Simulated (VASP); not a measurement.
A run of VASP 6.6.1 is set up as follows.

INCAR

```
ALGO = Normal
EDIFF = 1E-6
ENCUT = 520
GGA = PS
ISIF = 2
ISMEAR = -1
LASPH = True
LCHARG = True
LELF = True
LREAL = False
LVHAR = True
LWAVE = False
NBANDS = 22
NELM = 100
PREC = Accurate
SIGMA = 0.03
```

Contents of KPOINTS:

```
k-points
0
Gamma
  16 16 16
```

POSCAR

```
Hf2Cu
1.0
   -1.5847500000      1.5847500000      5.4553170000
    1.5847500000     -1.5847500000      5.4553170000
    1.5847500000      1.5847500000     -5.4553170000
Hf Cu
2 1
Direct
    0.3400000000      0.3400000000      0.0000000000
    0.6600000000      0.6600000000      0.0000000000
    0.0000000000      0.0000000000      0.0000000000
```

Potentials or basis: VASP PAW PBE potentials, release 64 (Hf_pv, Cu).

The run is started by

```sh
$ cat potpaw_PBE.64/Hf_pv/POTCAR potpaw_PBE.64/Cu/POTCAR > POTCAR
$ mpirun -np 1 vasp_std > vasp.out
```

Predict the pressure.

-1.0 GPa.

Predict the band gap on the k mesh.

zero (an odd number of electrons rules out a gap without spin polarisation).

Forces on the atoms (eV/Å):
```
Hf   0.000  0.000  0.775
Hf   0.000  0.000 -0.775
Cu   0.000  0.000  0.000
```

Caveat: the cell differs from its parent crystal (zz strain of -2 %); the PAW data sets were made with another functional, which shifts forces and pressure a little; spin-orbit coupling is left out, which moves the levels of the heavy elements.

The PBEsol single point behind this (3 atoms in its input) took 51 min (wall time) on one MPI rank of Intel Xeon 8259CL. The host was shared, so the time is rough.
